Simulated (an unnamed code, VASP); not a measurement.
# Cross-check of AlP between VASP and the unnamed code

Aim: how closely do two programs agree when they are given the same cell, functional and k mesh? The cell is taken from a series of runs on this material, whose earlier steps may have relaxed, scaled, displaced or heated it; both programs get it as it stands.

Calculated with the unnamed code; plane waves, with VASP 6.6.1 beside it; PBE.

## Step 1: The starting structure

The structure is cubic, space group F-43m (No. 216). Conventional cell: a = 5.317 Å, b = 5.317 Å, c = 5.317 Å, α = 90.00°, β = 90.00°, γ = 90.00°. Al has 4 P at 2.30 Å nearest. Nearest to P lie 4 Al at 2.30 Å. Farther neighbours are not listed.

## Step 2: unnamed code: zone-centre phonons, PBE, pair 1

The unnamed code runs on its PAW soft_1 files.

Second derivatives magnify differences that forces hide, and they need a tight electronic threshold.

File input.yaml:

```yaml
crystal:
  lattice:
    - [0.0, 2.6585508535, 2.6585508535]
    - [2.6585508535, 0.0, 2.6585508535]
    - [2.6585508535, 2.6585508535, 0.0]
  atoms:
    - { symbol: Al, position: [0.0, 0.0, 0.0] }
    - { symbol: P, position: [0.75, 0.75, 0.75] }
kpoints:
  mp_grid: { grid: [12, 12, 12] }
hamiltonian:
  xc: pbe
  pseudopotentials: { kind: paw, paw: { folder: soft_1 } }
scf:
  occupations: { method: fixed }
output:
  eigenvalues: true
phonons:
  method: dfpt
  dielectric: true
  rigid_motions: translations
```

Command:

```console
$ dft run input.yaml --threads 4 --pin off --max-ram 10240MiB --backend cpu --events-out ev --progress --plain --runs-dir out
```

Numbers of over 12 decimals in the logs are rounded to 6 here.

What it wrote:

```text
Engine: dft, x86_64-unknown-linux-gnu
Pseudopotentials: kind: paw
Pseudopotential: Al, paw, valence charge 3, recommended cutoff 420 eV (normal), soft_1/Al.paw
Pseudopotential: P, paw, valence charge 5, recommended cutoff 420 eV (normal), soft_1/P.paw
Functional definition: PBE
  parameter kappa = 0.804
  parameter beta = 0.066725
  exchange = pbe_x(kappa = kappa, mu = beta*pi^2/3)
  correlation = pbe_c(beta = beta)
Crystal: 2 atoms, lattice volume = 37.581 Å³
Basis set: ecut = 420 eV, 725 PW (Γ), exchange–correlation on 54×54×54 points (8 copies of the dense FFT grid, shifted against one another)
Bands: 8, of which v1, the nominal top of the filled ones, is band 4 counted from 1 (3 counted from 0)
Symmetry: 24 space group operations
k-points: 280 of 1728 (irreducible under 4 space group operations, time reversal used)
Non-local potential: Al, projectors of the file, l = 0: 2, l = 1: 2, l = 2: 1
Non-local potential: P, projectors of the file, l = 0: 2, l = 1: 2, l = 2: 1
PAW form: soft (Blöchl's): semilocal exchange-correlation on the pseudo side does not see the compensation charge
PAW one-centre angular grid: Al, 110 points (default); XC on 64 Gauss nodes
PAW one-centre angular grid: P, 110 points (default); XC on 64 Gauss nodes
Initial density: superposition of atomic densities (chi_scale 0.1, normalization cell, long waves kept (reshape's long-wave potential 0.00 eV rms))
Initial wavefunctions: pseudopotential atomic-orbital guess
Functional: x = pbe(κ = 0.804, μ = 0.219515), c = pbe(β = 0.066725)
SCF iter   1: F=—  HF=-1294.637498 eV  |F-HF|=—  |Δ(HF+E_count)|=         —  Δρ=4.89e-2  dr2=1.13e0  ethr=3.10e-3  ⟨swp⟩=5.4  Hψ=16565  notcnv=0  defer=533
preconditioner: auto → none  [insulator: Δε(μ)=2.026 eV  Ē_g=10.617 eV  n_scr=8 (ndim 8)  ℏωp=17.1 eV  f_vac=0.000  ε∞_Penn≈3.6]
SCF iter   2: F=—  HF=-1294.336978 eV  |F-HF|=—  |Δ(HF+E_count)|=   3.01e-1  Δρ=2.00e-2  dr2=1.04e-1  ethr=3.10e-3  ⟨swp⟩=3.2  Hψ=6413  notcnv=0  defer=522
SCF iter   3: F=—  HF=-1294.317951 eV  |F-HF|=—  |Δ(HF+E_count)|=   1.90e-2  Δρ=6.18e-3  dr2=1.09e-2  ethr=1.30e-3  ⟨swp⟩=1.8  Hψ=2535  notcnv=0  defer=527
SCF iter   4: F=—  HF=-1294.316693 eV  |F-HF|=—  |Δ(HF+E_count)|=   1.26e-3  Δρ=5.53e-4  dr2=9.35e-5  ethr=1.36e-4  ⟨swp⟩=3.0  Hψ=3571  notcnv=0  defer=546
SCF iter   5: F=—  HF=-1294.316732 eV  |F-HF|=—  |Δ(HF+E_count)|=   3.87e-5  Δρ=6.42e-5  dr2=1.19e-6  ethr=1.17e-6  ⟨swp⟩=2.1  Hψ=3790  notcnv=0  defer=544
SCF iter   6: F=—  HF=-1294.316733 eV  |F-HF|=—  |Δ(HF+E_count)|=   9.57e-7  Δρ=1.38e-5  dr2=4.98e-8  ethr=1.49e-8  ⟨swp⟩=2.3  Hψ=3293  notcnv=0  defer=276
SCF iter   7: F=—  HF=-1294.316733 eV  |F-HF|=—  |Δ(HF+E_count)|=   1.21e-8  Δρ=9.12e-7  dr2=4.15e-10  ethr=6.23e-10  ⟨swp⟩=2.5  Hψ=3302  notcnv=0  defer=278
SCF iter   8: F=-1294.316733 eV  HF=-1294.316733 eV  |F-HF|=2.27e-13  |Δ(HF+E_count)|=  4.77e-12  Δρ=1.03e-7  dr2=2.44e-12  ethr=1.25e-12  ⟨swp⟩=10.2  Hψ=18761  notcnv=0
SCF 1 converged in 8 iterations: F = -1294.316733 eV  dr2 = 2.44e-12
  greatest PAW one-centre occupation: 0.776 electrons in one spin orbital (limit 2), on the P atom at site 1 (counted from 0), in its partial waves of l = 0
NSCF: frozen V_eff on 1 k-points
DFPT response loops at Γ: preconditioner auto → none (the input reference at scf.mixing.eps_inf says where Resta's filter doesn't serve); β = 0.50; Broyden in place of MSR1
── the response to a field inside a basis, on 12×12×12 k-points: an SCF that follows is theirs, and a resumed run solves both again ──
Bands: 5, of which v1, the nominal top of the filled ones, is band 4 counted from 1 (3 counted from 0)
k-points: 182 of 1728 (irreducible under 6 space group operations, time reversal used)
Initial density: handed on by an earlier stage of this run
Initial wavefunctions: pseudopotential atomic-orbital guess (no wavefunctions were taken with the density)
Eigensolver: Dense (182 Hₖ)
SCF iter   1: F=—  HF=-1294.316217 eV  |F-HF|=—  |Δ(HF+E_count)|=         —  Δρ=2.18e-5  dr2=3.89e-8  ethr=1.00e-1
preconditioner: auto → none  [insulator: Δε(μ)=1.517 eV  Ē_g=8.095 eV  n_scr=8 (ndim 8)  ℏωp=17.1 eV  f_vac=0.000  ε∞_Penn≈5.5]
SCF iter   2: F=-1294.316217 eV  HF=-1294.316217 eV  |F-HF|=1.04e-7  |Δ(HF+E_count)|=   3.03e-7  Δρ=1.11e-5  dr2=9.83e-9  ethr=4.86e-10
SCF 1 converged in 2 iterations: F = -1294.316217 eV  dr2 = 9.83e-9
DFPT response loops at Γ: mixed as the last ones told, above
SCF converged after 8 iterations
Free energy (F): -1294.316733 eV
Harris-Foulkes:  -1294.316733 eV  (|F-HF|=2.27e-13)
Internal energy: -1294.316733 eV  (E = F + TS)
E sigma→0 (E₀):  -1294.316733 eV
Fermi energy:    5.826148 eV
--- Per-component energies (eV) ---
  E_band       = 9.514330
  E_kinetic    = 94.905522
  E_local      = -72.441678  (includes V_loc(G=0)·N_el)
  E_nonlocal   = 43.406056
  E_hartree    = 23.617664
  E_xc         = -112.102160
  E_vxc        = -92.078541  (∫ρ·V_xc dr)
  E_paw        = -1028.042981  (= ΣΔE_a)
  E_vpaw       = -11.512354  (= ΣTr[D̂ρ^β])
  E_aug_tail   = -0.000002  (compensation charges beyond the density's cutoff)
  E_ewald      = -243.659155
  E_smearing   = -0.000000  (= −TS)
  E_closure    = 0.000000  (closes the sum)
  Σ components = -1294.316733   (vs F -1294.316733, Δ=0.00e0)
--- Band table (eV; the first three rows and the last of 280) ---
  k-point 0: bands = ["-6.1466", "5.8261", "5.8261", "5.8261", "9.8258", "10.4983", "10.4983", "10.4983"]
  k-point 1: bands = ["-6.0623", "5.1884", "5.7508", "5.7508", "10.0433", "10.6477", "10.6477", "10.7764"]
  k-point 2: bands = ["-5.8152", "3.8924", "5.5671", "5.5671", "9.8141", "10.9585", "10.9585", "11.9721"]
  k-point 279: bands = ["-3.4568", "0.7056", "2.3500", "2.7483", "10.1500", "12.0047", "12.1518", "12.4688"]
--- Phonons (Γ-DFPT): 2 representative perturbations + reference, on 280 of 1728 k-points (Σ response iterations 6) ---
  k mesh reduced under 4 symmetry operations, with k and −k counted as one. Each operation leaves every solved perturbation unchanged. A smaller set is not considered because the run solves the response to a homogeneous field
  ASR residual: 1.847e-5 → 0.000e0 eV/Å²; symmetrization residual: 4.502e-7 eV/Å²
  ASR residual per site (eV/Å²): 1.59e-6 1.85e-5
  Γ frequencies (cm⁻¹): 0.00 0.00 0.00 483.50 483.50 483.50
  ε∞ (high-frequency dielectric tensor):
        8.037771    -0.000000     0.000000
       -0.000000     8.037771     0.000000
        0.000000     0.000000     8.037771
  ε⁰ (static dielectric tensor: ions relaxed, cell fixed):
        9.888113    -0.000000     0.000000
       -0.000000     9.888113    -0.000000
        0.000000    -0.000000     9.888113
  ε⁰ − ε∞ (ionic part):
        1.850342    -0.000000     0.000000
       -0.000000     1.850342    -0.000000
        0.000000    -0.000000     1.850342
  softest optical mode at Γ: 483.50 cm⁻¹; the repairs (sum rule, projections) moved no ω² at Γ by more than (0.44 cm⁻¹)²
  Born effective charges Z* (e; rows j = field, columns β = displacement):
    site 0:
         2.18264   -0.00000    0.00000
        -0.00000    2.18264    0.00000
         0.00000    0.00000    2.18264
    site 1:
        -2.18264    0.00000   -0.00000
         0.00000   -2.18264   -0.00000
        -0.00000   -0.00000   -2.18264
  Z* charge neutrality: 1.923e-4 e pre-enforcement
  solved inside a basis spanned on kpoints, on 12×12×12 k-points, its susceptibility summed on 16×16×16: ε∞ is read to err by 2.1e-2, Z* by 7.3e-3 e (field_mesh: kpoints solves on kpoints); Z* is corrected for what the basis lacks
  optical modes at Γ without the LO–TO term, one row a degenerate level:
      ω (cm⁻¹)  modes    IR ((D/Å)²/amu)
        483.50      3            22.8654
  optical modes at Γ + LO–TO along q̂ = [1.0000, 0.0000, 0.0000]:
      ω (cm⁻¹)  modes    IR ((D/Å)²/amu)
        483.50      2            15.2436
        536.28      1             7.6218
  optical modes at Γ + LO–TO along q̂ = [0.0000, 1.0000, 0.0000]:
      ω (cm⁻¹)  modes    IR ((D/Å)²/amu)
        483.50      2            15.2436
        536.28      1             7.6218
  optical modes at Γ + LO–TO along q̂ = [0.0000, 0.0000, 1.0000]:
      ω (cm⁻¹)  modes    IR ((D/Å)²/amu)
        483.50      2            15.2436
        536.28      1             7.6218
```

It took 12 s on 4 threads of AMD EPYC 7B13 (Zen 3), shared host; peak memory 0.6 GiB.

The column dr2 measures how far the density is from self-consistency, as an energy; F and HF (Harris–Foulkes) agree once it is small.

(Part 1 of 3 ends here.)

[Lines on the potential files, build, host, timing and source positions are cut from VASP's logs without a mark.]

[Logs are printed without paths, hosts, clocks, repeated set-up lines and the standing remarks that a program may print on its own settings, such as how far it seeks lower states.]

[Hosts, paths, dates, database ids (printed as entryN), source tags and the programs' standing remarks are cut or masked in the printed files.]

[VASP runs that did not converge can be left out without a line of their own.]
